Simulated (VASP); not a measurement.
# Gap, carriers and strain in CdCl2 (P-1), part 10 of 11

Wanted: where the band edges of CdCl2 lie, how heavy the carriers are and how strain moves the gap. The start is a computed cell from the Materials Project.

VASP 6.6.1, plane waves and PAW; the level of theory is named at each step.

So far, least gap on mesh and path (eV): step 3 (bands on a dense mesh) 3.40; step 10 (k-mesh 8×8×6, points per path segment 16, strain hydrostatic …) 3.42; step 16 (k-mesh 8×8×6, points per path segment 16, strain along x 0.5 %) 3.39; step 20 (k-mesh 8×8×6, points per path segment 16, strain along y 0.5 %) 3.39; step 22 (k-mesh 8×8×6, points per path segment 16, strain along z -0.5 %) 3.39.

## Step 24: Bands of the strained cell

Level of this step: LDA; plane waves and PAW (Cd, Cl) (VASP).

INCAR

```
SYSTEM = CdCl2
PREC = Accurate
ENCUT = 400
EDIFF = 1E-06
NELM = 100
ISMEAR = 0
SIGMA = 0.02
LREAL = .FALSE.
ALGO = Normal
GGA = CA
NBANDS = 26
LORBIT = 11
LWAVE = .FALSE.
LCHARG = .FALSE.
KPAR = 4
ISIF = 2
```

POSCAR

```
CdCl2
1.0
    3.8576180000      0.0000000000      0.0000000000
    1.9161800000      3.3483750000      0.0000000000
    0.6446740000      0.4710960000      6.1962802650
Cd Cl
1 2
Direct
    0.5000000000      0.5000000000      0.0000000000
    0.8119455698      0.8021943993      0.2230355765
    0.1880544302      0.1978056007      0.7769644235
```

KPOINTS

```
Automatic mesh
0
Gamma
8 8 6
0 0 0
```

KPOINTS_OPT

```
Line mode
16
Line-mode
Reciprocal
  0.00000000   0.00000000   0.50000000 X
  0.00000000   0.00000000   0.00000000 GAMMA

  0.00000000   0.00000000   0.00000000 GAMMA
  0.50000000   0.00000000   0.00000000 Y

  0.50000000   0.00000000   0.50000000 L
  0.00000000   0.00000000   0.00000000 GAMMA

  0.00000000   0.00000000   0.00000000 GAMMA
  0.00000000   0.50000000   0.00000000 Z

  0.00000000   0.50000000   0.50000000 N
  0.00000000   0.00000000   0.00000000 GAMMA

  0.00000000   0.00000000   0.00000000 GAMMA
  0.50000000   0.50000000   0.00000000 M

  0.50000000   0.50000000   0.50000000 R
  0.00000000   0.00000000   0.00000000 GAMMA
```

The projector-augmented-wave data sets are Cd and Cl (LDA family, release 64).

Run with:

```sh
> mpirun -np 4 vasp_std
```

The program printed:

```text
[... set-up lines as in an earlier step ...]
 entering main loop
       N       E                     dE             d eps       ncg     rms          rms(c)
DAV:   1     0.153856231437E+03    0.15386E+03   -0.10488E+04 10264   0.728E+02
DAV:   2    -0.989428147534E+00   -0.15485E+03   -0.14789E+03 12392   0.213E+02
DAV:   3    -0.971124627809E+01   -0.87218E+01   -0.86834E+01 12508   0.520E+01
DAV:   4    -0.978811986829E+01   -0.76874E-01   -0.76850E-01 12748   0.496E+00
[...]
DAV:  11    -0.919184604419E+01    0.35399E-05   -0.10984E-04 12514   0.978E-02    0.292E-02
DAV:  12    -0.919184654685E+01   -0.50265E-06   -0.13034E-05 12156   0.243E-02    0.779E-03
DAV:  13    -0.919184677287E+01   -0.22602E-06   -0.16996E-06 11780   0.120E-02
   1 F= -.91918468E+01 E0= -.91918468E+01  d E =-.267580E-32
 Start KPOINTS_OPT (optional k-point list driver)
k-point batch [1-112\112]
       N       E                     dE             ncg
DAV:   1     0.429531367098E+04   -0.36052E+05     5864
DAV:   2    -0.132605843117E+05   -0.17556E+05     7010
DAV:   3    -0.142814793147E+05   -0.10209E+04     7088
DAV:   4    -0.142905670733E+05   -0.90878E+01     7166
DAV:   5    -0.142907046882E+05   -0.13761E+00     7282
DAV:   6    -0.142907075057E+05   -0.28175E-02     7104
DAV:   7    -0.142907075715E+05   -0.65766E-04     7264
DAV:   8    -0.142907075729E+05   -0.13870E-05     5340
DAV:   9    -0.142907075731E+05   -0.21202E-06     4598
```

The job ended after 37 s (4 MPI ranks of Intel Xeon 6975P-C (Granite Rapids), shared host; peak memory 1.8 GiB).

Parts of OUTCAR (step 24):

```text
  Total       -1.0968540     -1.1316622     -0.5470301      0.0269398     -0.0019735      0.0022252
  in kB      -21.9571034    -22.6539028    -10.9505887      0.5392875     -0.0395069      0.0445453
  external PRESSURE =     -18.5205317 kB  Pullay stress =       0.0000000 kB

 POSITION                                       TOTAL-FORCE (eV/Angst)
 -----------------------------------------------------------------------------------
      2.88690      1.67419      0.00000         0.000000     -0.000000      0.000000
      4.81311      2.79112      1.38199        -0.001556      0.001156     -0.002581
      1.60536      1.02835      4.81429         0.001556     -0.001156      0.002581
 -----------------------------------------------------------------------------------
    total drift:                                0.000000      0.000000     -0.000000

  FREE ENERGIE OF THE ION-ELECTRON SYSTEM (eV)
  ---------------------------------------------------
  free  energy   TOTEN  =        -9.1918467729 eV

  energy  without entropy=       -9.1918467729  energy(sigma->0) =       -9.19184677

[... 2 parts as in an earlier step ...]

[... 1 further part left out ...]
[key lines of the parts left out:]
E-fermi :  -0.8976
```

The electronic bands at the labelled points (eV, zero at the valence-band top; v1 is the highest filled band, c1 the lowest empty one):

```
          point     v4     v3     v2     v1    c1    c2    c3    c4
              X  -0.73  -0.67  -0.07  -0.03  4.27  5.81  8.93  8.94
0.53 of the way  -0.68  -0.60  -0.07  -0.06  3.79  5.92  8.93  8.97
              Γ  -0.65  -0.26  -0.12  -0.05  3.42  5.96  8.93  9.02
0.47 of the way  -1.11  -0.99  -0.21  -0.06  4.71  6.94  7.99  9.63
              Y  -1.64  -1.47  -0.29  -0.06  4.85  7.00  9.04  9.68
      jump to L  -1.61  -1.09  -0.17  -0.07  4.60  6.68  9.40  9.40
0.47 of the way  -1.21  -1.09  -0.18  -0.08  4.94  6.57  8.46  9.66
              Γ  -0.65  -0.26  -0.12  -0.05  3.42  5.96  8.93  9.02
0.47 of the way  -1.12  -1.00  -0.22  -0.06  4.71  6.96  7.98  9.63
              Z  -1.64  -1.44  -0.34  -0.05  4.85  7.05  9.07  9.68
      jump to N  -1.60  -1.12  -0.14  -0.05  4.59  6.64  9.37  9.42
0.47 of the way  -1.21  -1.09  -0.15  -0.08  4.92  6.58  8.44  9.67
              Γ  -0.65  -0.26  -0.12  -0.05  3.42  5.96  8.93  9.02
0.47 of the way  -1.14  -0.93  -0.13  -0.07  4.67  6.76  8.03  9.56
              M  -1.68  -1.43  -0.04  -0.02  4.66  6.68  8.65  9.56
      jump to R  -1.60  -1.10  -0.38  -0.16  4.74  7.05  8.97  9.79
0.53 of the way  -1.08  -0.96  -0.34  -0.14  4.66  7.09  7.99  9.56
              Γ  -0.65  -0.26  -0.12  -0.05  3.42  5.96  8.93  9.02
```

Of the projections kept (Cd, Cl), the largest for each band there; the rest of the weight can lie on other orbitals:

```
point       v4       v3       v2       v1       c1       c2       c3       c4
    X  Cl 0.97  Cl 0.97  Cl 0.85  Cl 0.85  Cl 0.53  Cd 0.57  Cd 0.93  Cd 0.93
    Γ  Cl 0.97  Cl 0.99  Cl 0.85  Cl 0.85  Cd 0.52  Cd 0.70  Cd 0.92  Cd 0.92
    Y  Cl 0.93  Cl 0.95  Cl 0.88  Cl 0.87  Cd 0.63  Cd 0.58  Cd 0.54  Cd 0.66
    L  Cl 0.93  Cl 0.95  Cl 0.88  Cl 0.88  Cd 0.64  Cd 0.53  Cd 0.84  Cd 0.78
    Γ  Cl 0.97  Cl 0.99  Cl 0.85  Cl 0.85  Cd 0.52  Cd 0.70  Cd 0.92  Cd 0.92
    Z  Cl 0.93  Cl 0.95  Cl 0.88  Cl 0.87  Cd 0.63  Cd 0.57  Cd 0.54  Cd 0.68
```

For the least gap on mesh and path, step 8 gave 3.40 eV; this run, with strain along z 0.5 %, gives 3.42 eV.

## Step 25: Deformation of the gap

This step: gap under strain, LDA; plane waves and PAW (VASP 6.6.1).

The slopes are differences of the gaps above.

This step runs nothing: it gathers the runs above.

Linear strain along the axis, or along all three, without spin-orbit coupling; gaps are the least on mesh and path; a direction without two finished runs is left out; the two slopes differ by curvature, or where strain splits an edge or moves it to another point. Gap under strain:

```
     strain  gap at -0.5 % (eV)  gap unstrained (eV)  gap at +0.5 % (eV)  slope under compression (eV per unit strain)  slope under tension (eV per unit strain)
hydrostatic               3.421                3.405               3.388                                          -3.2                                      -3.4
    along x               3.422                3.405               3.389                                         -3.38                                     -3.26
    along y                3.42                3.405                3.39                                            -3                                     -2.86
    along z               3.391                3.405               3.418                                          2.82                                      2.68
```

## Step 26: Orbitals for bands with HSE06

This step: PBE; plane waves and PAW (Cd, Cl) (VASP 6.6.1).

The hybrid starts from PBE orbitals, which saves many expensive cycles.

INCAR

```
SYSTEM = CdCl2
PREC = Accurate
ENCUT = 400
EDIFF = 1E-05
NELM = 100
ISMEAR = 0
SIGMA = 0.02
LREAL = .FALSE.
ALGO = Normal
GGA = PE
NBANDS = 19
LORBIT = 11
LWAVE = .TRUE.
LCHARG = .FALSE.
KPAR = 4
```

POSCAR

```
CdCl2
1.0
    3.8576180000      0.0000000000      0.0000000000
    1.9161800000      3.3483750000      0.0000000000
    0.6446740000      0.4710960000      6.1654530000
Cd Cl
1 2
Direct
    0.5000000000      0.5000000000      0.0000000000
    0.8119801272      0.8019492621      0.2241240807
    0.1880198728      0.1980507379      0.7758759193
```

KPOINTS

```
Automatic mesh
0
Gamma
4 4 4
0 0 0
```

Run with:

```sh
> mpirun -np 4 vasp_std
```

The program printed:

```text
[banner, memory and clock lines left out]
running    4 mpi-ranks, on    1 nodes
 distrk:  each k-point on    1 cores,    4 groups
 distr:  one band on    1 cores,    1 groups

 POSCAR found type information on POSCAR CdCl
 POSCAR found :  2 types and       3 ions
|                                                                             |
|               ----> ADVICE to this user running VASP <----                  |
|                                                                             |
|     You enforced a specific xc type in the INCAR file but a different       |
|     [... a line on the potential file left out ...]
|     I HOPE YOU KNOW WHAT YOU ARE DOING!                                     |
|                                                                             |

 LDA part: xc-table for (Slater+PW92), standard interpolation
 POSCAR, INCAR and KPOINTS ok, starting setup
 FFT: planning ... GRIDC
 FFT: planning ... GRID_SOFT
 FFT: planning ... GRID
 WAVECAR not read
 entering main loop
       N       E                     dE             d eps       ncg     rms          rms(c)
DAV:   1     0.156917896299E+03    0.15692E+03   -0.11077E+04  1368   0.100E+03
DAV:   2     0.107866306036E+01   -0.15584E+03   -0.15104E+03  1646   0.267E+02
DAV:   3    -0.820791677119E+01   -0.92866E+01   -0.92569E+01  1591   0.671E+01
DAV:   4    -0.830586795263E+01   -0.97951E-01   -0.97925E-01  1797   0.717E+00
DAV:   5    -0.830723089547E+01   -0.13629E-02   -0.13629E-02  1711   0.796E-01    0.956E+00
DAV:   6    -0.769485924906E+01    0.61237E+00   -0.96270E-01  1735   0.117E+01    0.768E+00
DAV:   7    -0.763915170862E+01    0.55708E-01   -0.39067E-01  1578   0.479E+00    0.305E+00
DAV:   8    -0.763516459437E+01    0.39871E-02   -0.70650E-02  1608   0.305E+00    0.591E-01
DAV:   9    -0.763456008946E+01    0.60450E-03   -0.52258E-03  1648   0.102E+00    0.244E-01
DAV:  10    -0.763474484917E+01   -0.18476E-03   -0.67709E-04  1581   0.191E-01    0.434E-02
DAV:  11    -0.763478549894E+01   -0.40650E-04   -0.12790E-04  1561   0.151E-01    0.428E-02
DAV:  12    -0.763479739778E+01   -0.11899E-04   -0.20785E-05  1402   0.451E-02    0.590E-03
DAV:  13    -0.763479781766E+01   -0.41988E-06   -0.43986E-06   831   0.243E-02
   1 F= -.76347978E+01 E0= -.76347978E+01  d E =-.735513E-18
 writing wavefunctions
```

Run time: 5.6 s. Hardware: 4 MPI ranks; peak memory 0.73 GiB.

From OUTCAR (step 26):

```text
   k-points           NKPTS =     36   k-points in BZ     NKDIM =     36   number of bands    NBANDS=     19

   NELECT =      26.0000    total number of electrons

 E-fermi :  -0.6810

 k-point     1 :       0.0000    0.0000    0.0000
  band No.  band energies     occupation
    ...
      9      -1.4777      2.00000
     10      -1.4359      2.00000
     11      -1.0412      2.00000
     12      -0.9235      2.00000
     13      -0.8603      2.00000
     14       2.9300      0.00000
     15       5.5124      0.00000
     16       8.3840      0.00000
     17       8.4776      0.00000
     18       9.4471      0.00000
    ...

  Total        1.2874451      1.2745885      1.2917101      0.0066622     -0.0086550     -0.0003047
  in kB       25.9012672     25.6426122     25.9870716      0.1340320     -0.1741233     -0.0061298
  external PRESSURE =      25.8436503 kB  Pullay stress =       0.0000000 kB

 POSITION                                       TOTAL-FORCE (eV/Angst)
 -----------------------------------------------------------------------------------
      2.88690      1.67419      0.00000        -0.000000     -0.000000      0.000000
      4.81348      2.79081      1.38183         0.001128      0.007063      0.447234
      1.60500      1.02866      4.78363        -0.001128     -0.007063     -0.447234
 -----------------------------------------------------------------------------------
    total drift:                                0.000000      0.000000      0.000000

  FREE ENERGIE OF THE ION-ELECTRON SYSTEM (eV)
  ---------------------------------------------------
  free  energy   TOTEN  =        -7.6347978177 eV

  energy  without entropy=       -7.6347978177  energy(sigma->0) =       -7.63479782

[... 6 parts as in an earlier step ...]

[... 10 further parts left out ...]
```

The PAW data sets were made with LDA, a small mismatch for this functional.

A gap read on the k-mesh alone can miss the band edges.

Numbers from this step:

```yaml
bands: 19
irreducible_k_points: 36
free_energy_toten: -7.635 eV
fermi_energy: -0.681 eV
pressure: 2.584 GPa
valence_top_at_k: 0.25, 0.5, 0.25
gap_on_the_k_mesh: 3.727 eV
least_direct_gap_on_the_k_mesh: 3.790 eV
```

Force by atom:

```
atom  x (eV/Å)  y (eV/Å)  z (eV/Å)   size
 Cd1     0.000     0.000     0.000  0.000
 Cl2     0.001     0.007     0.447  0.447
 Cl3    -0.001    -0.007    -0.447  0.447
```

At this level the gap is 3.73 eV on the k-mesh of the self-consistent run, which can miss the band edges.

(Part 10 of 11 ends here.)

[Lines on the potential files, build, host, timing and source positions are cut from VASP's logs without a mark.]

[Logs are printed without paths, hosts, clocks, repeated set-up lines and the standing remarks that a program may print on its own settings, such as how far it seeks lower states.]

[Hosts, paths, dates, database ids (printed as entryN), source tags and the programs' standing remarks are cut or masked in the printed files.]

[In band tables of VASP the shares of atoms and orbitals are scaled to a sum of 1 inside the atoms' spheres.]

[Gaps and slopes under strain along one axis are those of the sampled path and mesh points; where strain splits equal valleys, another of them can be the edge.]
